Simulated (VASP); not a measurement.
A run of VASP 6.6.1:

Contents of INCAR:

```
SYSTEM = CaGaSiH
PREC = Accurate ; ENCUT = 500
EDIFF = 1E-6 ; ISMEAR = 0
SIGMA = 0.02 ; LREAL = .FALSE.
LASPH = .TRUE. ; NELM = 60
ALGO = Normal ; ISIF = 2
LWAVE = .FALSE. ; LCHARG = .FALSE.
GGA = PE ; NBANDS = 22
```

Contents of KPOINTS:

```
Automatic mesh
0
G
  4 4 3
  0 0 0
```

File POSCAR:

```
CaGaSiH
1.0
    4.0911000000      0.0000000000      0.0000000000
   -2.0455500000      3.5429965294      0.0000000000
    0.0000000000      0.0000000000      4.7628000000
Ga Ca Si H
1 1 1 1
Direct
    0.0000000000      0.0000000000      0.5568000000
    0.3333333333      0.6666666667      0.0000000000
    0.6666666667      0.3333333333      0.4337000000
    0.0000000000      0.0000000000      0.9250000000
```

Potentials or basis: VASP PAW PBE potentials, release 64 (Ga_d_GW, Ca_sv_GW, Si_GW, H_GW).

The run is started by

```sh
$ cat potpaw_PBE.64/Ga_d_GW/POTCAR potpaw_PBE.64/Ca_sv_GW/POTCAR potpaw_PBE.64/Si_GW/POTCAR potpaw_PBE.64/H_GW/POTCAR > POTCAR
$ mpirun -np 1 vasp_std > vasp.out
```

Hardware: 1 thread of AMD EPYC 9R14 (Zen 4) (shared host).

Q: Estimate the wall time of this run.

A: It took 13 s on 1 thread of AMD EPYC 9R14 (Zen 4), on a shared host, peak memory 0.16 GiB. Counts: scf iterations 13, k points 9.
